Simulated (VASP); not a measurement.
# Shielding tensors and field gradients of ZnF2, part 2 of 3

Wanted: the shieldings and field gradients at the nuclei of ZnF2. The cell has space group Pbcn, a computed entry that need not be the common form of this compound. The start is a computed cell from the Materials Project.

VASP 6.6.1, plane waves and PAW; the level of theory is named at each step.

So far. Step 2 (Ground state): The cell has a gap of 3.43 eV on this mesh and a pressure of -4.9 GPa, which holds the misfit of the given cell and coordinates with this functional, and any error of cutoff, mesh and data sets. Forces of up to 0.065 eV/Å remain in these settings, with PBE data sets under LDA.

**3. Shielding tensors**

This step: chemical shifts by linear response (GIPAW), LDA; plane waves and PAW (Zn, F) (VASP 6.6.1).

LCHIMAG computes the induced currents by linear response. It needs tightly converged orbitals and a cutoff well above the default; LEFG adds the field gradients at no cost.

File INCAR:

```
SYSTEM = ZnF2
PREC = Accurate
ENCUT = 520
EDIFF = 1E-08
NELM = 100
ISMEAR = 0
SIGMA = 0.01
LREAL = Auto
ALGO = Normal
GGA = CA
NBANDS = 64
LWAVE = .FALSE.
LCHARG = .FALSE.
KPAR = 4
LCHIMAG = .TRUE.
LEFG = .TRUE.
DQ = 0.001
ICHIBARE = 1
LNMR_SYM_RED = .TRUE.
```

File POSCAR:

```
ZnF2
1.0
    4.6813470700      0.0000000000      0.0000000000
    0.0000000000      5.6562405300      0.0000000000
    0.0000000000      0.0000000000      5.1428861600
Zn F
4 8
Direct
    0.0000000000      0.1626279900      0.7500000000
    0.5000000000      0.3373720100      0.2500000000
    0.0000000000      0.8373720100      0.2500000000
    0.5000000000      0.6626279900      0.7500000000
    0.2685192500      0.3885296200      0.9194133200
    0.7685192500      0.1114703800      0.0805866800
    0.2314807500      0.1114703800      0.4194133200
    0.7314807500      0.3885296200      0.5805866800
    0.2685192500      0.6114703800      0.4194133200
    0.7685192500      0.8885296200      0.5805866800
    0.2314807500      0.8885296200      0.9194133200
    0.7314807500      0.6114703800      0.0805866800
```

File KPOINTS:

```
Automatic mesh
0
Gamma
6 4 4
0 0 0
```

The projector-augmented-wave data sets are Zn and F (LDA family, release 64).

The run is started by

```bash
$ mpirun -np 4 vasp_std
```

The program printed:

```text
[banner, memory and clock lines left out]
running    4 mpi-ranks, on    1 nodes
 distrk:  each k-point on    1 cores,    4 groups
 distr:  one band on    1 cores,    1 groups

 POSCAR found type information on POSCAR ZnF
 POSCAR found :  2 types and      12 ions
 LDA part: xc-table for (Slater(with rela. corr.)+CA(PZ))
 , standard interpolation
 POSCAR, INCAR and KPOINTS ok, starting setup
 FFT: planning ... GRIDC
 FFT: planning ... GRID_SOFT
 FFT: planning ... GRID
 WAVECAR not read
 entering main loop
       N       E                     dE             d eps       ncg     rms          rms(c)
DAV:   1     0.145943892969E+04    0.14594E+04   -0.50720E+04  4624   0.225E+03
DAV:   2     0.183211530445E+03   -0.12762E+04   -0.12040E+04  4832   0.618E+02
DAV:   3    -0.470089303161E+02   -0.23022E+03   -0.22640E+03  4904   0.243E+02
DAV:   4    -0.589521296529E+02   -0.11943E+02   -0.11870E+02  5480   0.612E+01
DAV:   5    -0.590707985298E+02   -0.11867E+00   -0.11860E+00  5184   0.649E+00    0.193E+01
DAV:   6    -0.539085187089E+02    0.51623E+01   -0.12597E+01  7048   0.474E+01    0.119E+01
DAV:   7    -0.541230895778E+02   -0.21457E+00   -0.48581E+00  5056   0.108E+01    0.763E+00
DAV:   8    -0.542079468001E+02   -0.84857E-01   -0.22102E+00  7416   0.241E+01    0.374E+00
DAV:   9    -0.539828684178E+02    0.22508E+00   -0.62327E-01  7992   0.184E+01    0.736E-01
DAV:  10    -0.539931262077E+02   -0.10258E-01   -0.26112E-01  6712   0.506E+00    0.411E-01
DAV:  11    -0.539920055822E+02    0.11206E-02   -0.23973E-02  6056   0.166E+00    0.188E-01
DAV:  12    -0.539919956190E+02    0.99633E-05   -0.49260E-03  5024   0.435E-01    0.721E-02
DAV:  13    -0.539919058905E+02    0.89729E-04   -0.32263E-04  5640   0.429E-01    0.164E-02
DAV:  14    -0.539919059736E+02   -0.83119E-07   -0.15088E-04  7232   0.235E-01    0.184E-02
DAV:  15    -0.539919038017E+02    0.21719E-05   -0.42179E-05  6944   0.973E-02    0.109E-02
DAV:  16    -0.539919028339E+02    0.96780E-06   -0.84529E-06  5168   0.198E-02    0.370E-03
DAV:  17    -0.539919026512E+02    0.18272E-06   -0.66888E-07  6280   0.614E-03    0.928E-04
DAV:  18    -0.539919026504E+02    0.76398E-09   -0.18147E-07  4744   0.484E-03    0.285E-04
DAV:  19    -0.539919026501E+02    0.28376E-09   -0.11549E-08  3072   0.278E-03
ion   1
     0.0000000    -0.0000000    -0.0000000    -0.2259496    -0.2948714    -0.0830067
     0.0000468    -0.0000000    -0.0000000    -0.2259496    -0.2948714    -0.0830067
     0.0000645    -0.0000000    -0.0000000    -0.2259496    -0.2948714    -0.0830067
     0.0000888    -0.0000000    -0.0000000    -0.2259496    -0.2948714    -0.0830067
     0.0001223    -0.0000000    -0.0000000    -0.2259496    -0.2948714    -0.0830067

     0.0000000    -0.0000000    -0.0000000     4.7716153     6.2864485     2.5775641
     0.0000468    -0.0000000    -0.0000000     4.7714379     6.2862318     2.5774903
     0.0000645    -0.0000000    -0.0000000     4.7713315     6.2861010     2.5774459
     0.0000888    -0.0000000    -0.0000000     4.7711549     6.2858834     2.5773720
     0.0001223    -0.0000000    -0.0000000     4.7708633     6.2855229     2.5772496

ion   2
     0.0000000    -0.0000000     0.0000000    -0.2259496     0.2948714    -0.0830067
     0.0000468    -0.0000000     0.0000000    -0.2259496     0.2948714    -0.0830067
     0.0000645    -0.0000000     0.0000000    -0.2259496     0.2948714    -0.0830067
     0.0000888    -0.0000000     0.0000000    -0.2259496     0.2948714    -0.0830067
     0.0001223    -0.0000000     0.0000000    -0.2259496     0.2948714    -0.0830067

     0.0000000    -0.0000000     0.0000000     4.7716153    -6.2864485     2.5775641
     0.0000468    -0.0000000     0.0000000     4.7714379    -6.2862318     2.5774903
     0.0000645    -0.0000000     0.0000000     4.7713315    -6.2861010     2.5774459
     0.0000888    -0.0000000     0.0000000     4.7711549    -6.2858834     2.5773720
     0.0001223    -0.0000000     0.0000000     4.7708633    -6.2855229     2.5772496

ion   3
     0.0000000    -0.0000000    -0.0000000    -0.2259496    -0.2948714    -0.0830067
     0.0000468    -0.0000000    -0.0000000    -0.2259496    -0.2948714    -0.0830067
     0.0000645    -0.0000000    -0.0000000    -0.2259496    -0.2948714    -0.0830067
     0.0000888    -0.0000000    -0.0000000    -0.2259496    -0.2948714    -0.0830067
     0.0001223    -0.0000000    -0.0000000    -0.2259496    -0.2948714    -0.0830067

     0.0000000    -0.0000000    -0.0000000     4.7716153     6.2864485     2.5775641
     0.0000468    -0.0000000    -0.0000000     4.7714379     6.2862318     2.5774903
     0.0000645    -0.0000000    -0.0000000     4.7713315     6.2861010     2.5774459
     0.0000888    -0.0000000    -0.0000000     4.7711549     6.2858834     2.5773720
     0.0001223    -0.0000000    -0.0000000     4.7708633     6.2855229     2.5772496

ion   4
     0.0000000    -0.0000000     0.0000000    -0.2259496     0.2948714    -0.0830067
     0.0000468    -0.0000000     0.0000000    -0.2259496     0.2948714    -0.0830067
     0.0000645    -0.0000000     0.0000000    -0.2259496     0.2948714    -0.0830067
     0.0000888    -0.0000000     0.0000000    -0.2259496     0.2948714    -0.0830067
     0.0001223    -0.0000000     0.0000000    -0.2259496     0.2948714    -0.0830067

     0.0000000    -0.0000000     0.0000000     4.7716153    -6.2864485     2.5775641
     0.0000468    -0.0000000     0.0000000     4.7714379    -6.2862318     2.5774903
     0.0000645    -0.0000000     0.0000000     4.7713315    -6.2861010     2.5774459
     0.0000888    -0.0000000     0.0000000     4.7711549    -6.2858834     2.5773720
     0.0001223    -0.0000000     0.0000000     4.7708633    -6.2855229     2.5772496

ion   5
     0.0000000   -13.3390397     2.8600505    -2.3316962   -11.0957131     0.7030881
     0.0000310   -13.3390396     2.8600505    -2.3316962   -11.0957130     0.7030881
     0.0000427   -13.3390395     2.8600505    -2.3316961   -11.0957129     0.7030881
     0.0000588   -13.3390393     2.8600504    -2.3316961   -11.0957127     0.7030881
     0.0000810   -13.3390389     2.8600503    -2.3316960   -11.0957124     0.7030881

     0.0000000   -55.2525256    11.4529106    -9.4353843   -45.8466598     2.8053489
     0.0000310   -55.2525042    11.4529062    -9.4353807   -45.8466421     2.8053478
     0.0000427   -55.2524901    11.4529033    -9.4353783   -45.8466304     2.8053471
     0.0000588   -55.2524662    11.4528984    -9.4353742   -45.8466105     2.8053459
     0.0000810   -55.2524261    11.4528902    -9.4353674   -45.8465773     2.8053439

ion   6
     0.0000000    13.3390397     2.8600505    -2.3316962    11.0957131     0.7030881
[...]
RMM:   1    -0.273619556315E+03   -0.27362E+03   -0.27690E+02  6976   0.843E+01
RMM:   2    -0.282144034184E+03   -0.85245E+01   -0.30963E+01  7952   0.159E+01
RMM:   3    -0.282883687264E+03   -0.73965E+00   -0.16250E+00  7999   0.304E+00
RMM:   4    -0.282940795467E+03   -0.57108E-01   -0.10561E-01  8278   0.756E-01
RMM:   5    -0.282943988929E+03   -0.31935E-02   -0.75972E-03  8331   0.175E-01
RMM:   6    -0.282944260837E+03   -0.27191E-03   -0.45691E-04  8283   0.425E-02
RMM:   7    -0.282944280330E+03   -0.19492E-04   -0.46998E-05  8124   0.115E-02
RMM:   8    -0.282944282654E+03   -0.23248E-05   -0.38232E-06  6746   0.309E-03
RMM:   9    -0.282944282864E+03   -0.20976E-06   -0.53095E-07  4908   0.949E-04
RMM:  10    -0.282944282888E+03   -0.23752E-07   -0.35370E-08  3418   0.358E-04
RMM:  11    -0.282944282890E+03   -0.21512E-08   -0.50152E-09  2885   0.230E-04
BDIR= 3  IDIR= 1  IQ=  0
DAV:   1    -0.147328247805E+04   -0.14733E+04   -0.73421E-09  2832   0.650E-04
DAV:   2    -0.147328247805E+04   -0.25511E-09   -0.16862E-09  2784   0.280E-04
       N       E                     dE             d eps       ncg     rms
RMM:   1    -0.273629847159E+03   -0.27363E+03   -0.27691E+02  6980   0.843E+01
RMM:   2    -0.282142780657E+03   -0.85129E+01   -0.30952E+01  7952   0.159E+01
RMM:   3    -0.282882071260E+03   -0.73929E+00   -0.16250E+00  7999   0.304E+00
RMM:   4    -0.282938795735E+03   -0.56724E-01   -0.10437E-01  8255   0.755E-01
RMM:   5    -0.282942004544E+03   -0.32088E-02   -0.76272E-03  8312   0.175E-01
RMM:   6    -0.282942282819E+03   -0.27827E-03   -0.48053E-04  8219   0.426E-02
RMM:   7    -0.282942302560E+03   -0.19741E-04   -0.46342E-05  8033   0.115E-02
RMM:   8    -0.282942304907E+03   -0.23466E-05   -0.38612E-06  6652   0.312E-03
RMM:   9    -0.282942305124E+03   -0.21676E-06   -0.55310E-07  4864   0.966E-04
RMM:  10    -0.282942305148E+03   -0.24701E-07   -0.38216E-08  3387   0.363E-04
RMM:  11    -0.282942305150E+03   -0.22036E-08   -0.50445E-09  2854   0.231E-04
BDIR= 3  IDIR= 1  IQ=  1
DAV:   1    -0.147328268274E+04   -0.14733E+04   -0.89061E-02  5048   0.129E+00
DAV:   2    -0.147328333929E+04   -0.65655E-03   -0.65655E-03  5120   0.427E-01
DAV:   3    -0.147328334237E+04   -0.30783E-05   -0.30782E-05  5280   0.313E-02
DAV:   4    -0.147328334240E+04   -0.27947E-07   -0.28055E-07  4896   0.266E-03
DAV:   5    -0.147328334240E+04   -0.58662E-09   -0.46387E-09  3464   0.305E-04
       N       E                     dE             d eps       ncg     rms
RMM:   1    -0.273633867652E+03   -0.27363E+03   -0.27699E+02  6981   0.843E+01
RMM:   2    -0.282133593122E+03   -0.84997E+01   -0.30861E+01  7949   0.159E+01
RMM:   3    -0.282878631958E+03   -0.74504E+00   -0.16287E+00  8000   0.305E+00
RMM:   4    -0.282935460781E+03   -0.56829E-01   -0.10440E-01  8277   0.755E-01
RMM:   5    -0.282938674916E+03   -0.32141E-02   -0.76449E-03  8329   0.175E-01
RMM:   6    -0.282938952346E+03   -0.27743E-03   -0.47826E-04  8283   0.426E-02
RMM:   7    -0.282938972015E+03   -0.19669E-04   -0.45947E-05  8116   0.114E-02
RMM:   8    -0.282938974366E+03   -0.23519E-05   -0.38828E-06  6729   0.313E-03
RMM:   9    -0.282938974584E+03   -0.21718E-06   -0.55493E-07  4917   0.966E-04
RMM:  10    -0.282938974608E+03   -0.24647E-07   -0.38154E-08  3426   0.363E-04
RMM:  11    -0.282938974610E+03   -0.21959E-08   -0.50595E-09  2889   0.231E-04
BDIR= 3  IDIR= 2  IQ= -1
DAV:   1    -0.147327017563E+04   -0.14733E+04   -0.88482E-02  4984   0.129E+00
DAV:   2    -0.147327084495E+04   -0.66932E-03   -0.66932E-03  5136   0.428E-01
DAV:   3    -0.147327084810E+04   -0.31448E-05   -0.31448E-05  5408   0.319E-02
DAV:   4    -0.147327084812E+04   -0.26374E-07   -0.26478E-07  4864   0.265E-03
DAV:   5    -0.147327084812E+04   -0.32469E-09   -0.39357E-09  3544   0.299E-04
       N       E                     dE             d eps       ncg     rms
RMM:   1    -0.273701564572E+03   -0.27370E+03   -0.28001E+02  7084   0.843E+01
RMM:   2    -0.282127024453E+03   -0.84255E+01   -0.31085E+01  7994   0.154E+01
RMM:   3    -0.282852547073E+03   -0.72552E+00   -0.16676E+00  8065   0.296E+00
RMM:   4    -0.282904849197E+03   -0.52302E-01   -0.93859E-02  8261   0.713E-01
RMM:   5    -0.282907763382E+03   -0.29142E-02   -0.69848E-03  8364   0.171E-01
RMM:   6    -0.282908032844E+03   -0.26946E-03   -0.47067E-04  8249   0.411E-02
RMM:   7    -0.282908050703E+03   -0.17860E-04   -0.44034E-05  8032   0.109E-02
RMM:   8    -0.282908052631E+03   -0.19275E-05   -0.31896E-06  6666   0.281E-03
RMM:   9    -0.282908052786E+03   -0.15517E-06   -0.35787E-07  4721   0.852E-04
RMM:  10    -0.282908052807E+03   -0.20626E-07   -0.36076E-08  3315   0.341E-04
RMM:  11    -0.282908052808E+03   -0.17691E-08   -0.40704E-09  2797   0.226E-04
BDIR= 3  IDIR= 2  IQ=  0
DAV:   1    -0.147328247805E+04   -0.14733E+04   -0.73420E-09  2832   0.650E-04
DAV:   2    -0.147328247805E+04   -0.22987E-09   -0.16895E-09  2784   0.280E-04
       N       E                     dE             d eps       ncg     rms
RMM:   1    -0.273707831078E+03   -0.27371E+03   -0.28011E+02  7091   0.843E+01
RMM:   2    -0.282119183652E+03   -0.84114E+01   -0.31005E+01  7992   0.154E+01
RMM:   3    -0.282846116466E+03   -0.72693E+00   -0.16497E+00  8064   0.296E+00
RMM:   4    -0.282900182619E+03   -0.54066E-01   -0.96682E-02  8261   0.719E-01
RMM:   5    -0.282903250535E+03   -0.30679E-02   -0.75491E-03  8362   0.173E-01
RMM:   6    -0.282903525479E+03   -0.27494E-03   -0.48611E-04  8241   0.413E-02
RMM:   7    -0.282903543394E+03   -0.17915E-04   -0.43699E-05  8024   0.109E-02
RMM:   8    -0.282903545299E+03   -0.19048E-05   -0.31856E-06  6634   0.280E-03
RMM:   9    -0.282903545454E+03   -0.15546E-06   -0.35892E-07  4716   0.851E-04
RMM:  10    -0.282903545474E+03   -0.20108E-07   -0.35382E-08  3312   0.338E-04
RMM:  11    -0.282903545476E+03   -0.17151E-08   -0.38562E-09  2777   0.225E-04
BDIR= 3  IDIR= 2  IQ=  1
DAV:   1    -0.147329343386E+04   -0.14733E+04   -0.88476E-02  5000   0.129E+00
DAV:   2    -0.147329410291E+04   -0.66905E-03   -0.66905E-03  5136   0.428E-01
DAV:   3    -0.147329410605E+04   -0.31442E-05   -0.31444E-05  5416   0.319E-02
DAV:   4    -0.147329410608E+04   -0.26570E-07   -0.26434E-07  4872   0.265E-03
DAV:   5    -0.147329410608E+04   -0.33924E-09   -0.39228E-09  3544   0.299E-04
       N       E                     dE             d eps       ncg     rms
RMM:   1    -0.273702306829E+03   -0.27370E+03   -0.28011E+02  7088   0.843E+01
RMM:   2    -0.282117045992E+03   -0.84147E+01   -0.31017E+01  7992   0.154E+01
RMM:   3    -0.282840694964E+03   -0.72365E+00   -0.16463E+00  8063   0.296E+00
RMM:   4    -0.282894366891E+03   -0.53672E-01   -0.95432E-02  8258   0.718E-01
RMM:   5    -0.282897394424E+03   -0.30275E-02   -0.74840E-03  8367   0.173E-01
RMM:   6    -0.282897665118E+03   -0.27069E-03   -0.47332E-04  8247   0.411E-02
RMM:   7    -0.282897682811E+03   -0.17693E-04   -0.43598E-05  8034   0.109E-02
RMM:   8    -0.282897684716E+03   -0.19046E-05   -0.31559E-06  6660   0.279E-03
RMM:   9    -0.282897684870E+03   -0.15362E-06   -0.36013E-07  4736   0.846E-04
RMM:  10    -0.282897684889E+03   -0.19823E-07   -0.34300E-08  3314   0.335E-04
RMM:  11    -0.282897684891E+03   -0.16696E-08   -0.39492E-09  2788   0.223E-04
       N       E                     dE             d eps       ncg     rms
RLQ:   1    -0.167685772929E+02   -0.16769E+02   -0.10637E+02  5629   0.824E+01
RLQ:   2    -0.184166960179E+02   -0.16481E+01   -0.34912E+00  8082   0.438E+00
RLQ:   3    -0.184996607005E+02   -0.82965E-01   -0.15869E-01  8143   0.923E-01
RLQ:   4    -0.185058644446E+02   -0.62037E-02   -0.12800E-02  8169   0.231E-01
RLQ:   5    -0.185063779678E+02   -0.51352E-03   -0.11566E-03  8050   0.647E-02
RLQ:   6    -0.185064269783E+02   -0.49011E-04   -0.94330E-05  7210   0.171E-02
RLQ:   7    -0.185064315694E+02   -0.45910E-05   -0.11983E-05  6953   0.514E-03
RLQ:   8    -0.185064320283E+02   -0.45895E-06   -0.80823E-07  5408   0.137E-03
RLQ:   9    -0.185064320694E+02   -0.41058E-07   -0.10548E-07  3708   0.493E-04
RLQ:  10    -0.185064320738E+02   -0.43948E-08   -0.75292E-09  2816   0.248E-04
```

Wall time 16 min (4 MPI ranks of Intel Xeon 6975P-C (Granite Rapids), shared host); peak memory 5 GiB.

[end of part 2 of 3]

[Lines on the potential files, build, host, timing and source positions are cut from VASP's logs without a mark.]

[Logs are printed without paths, hosts, clocks, repeated set-up lines and the standing remarks that a program may print on its own settings, such as how far it seeks lower states.]

[Hosts, paths, dates, database ids (printed as entryN), source tags and the programs' standing remarks are cut or masked in the printed files.]
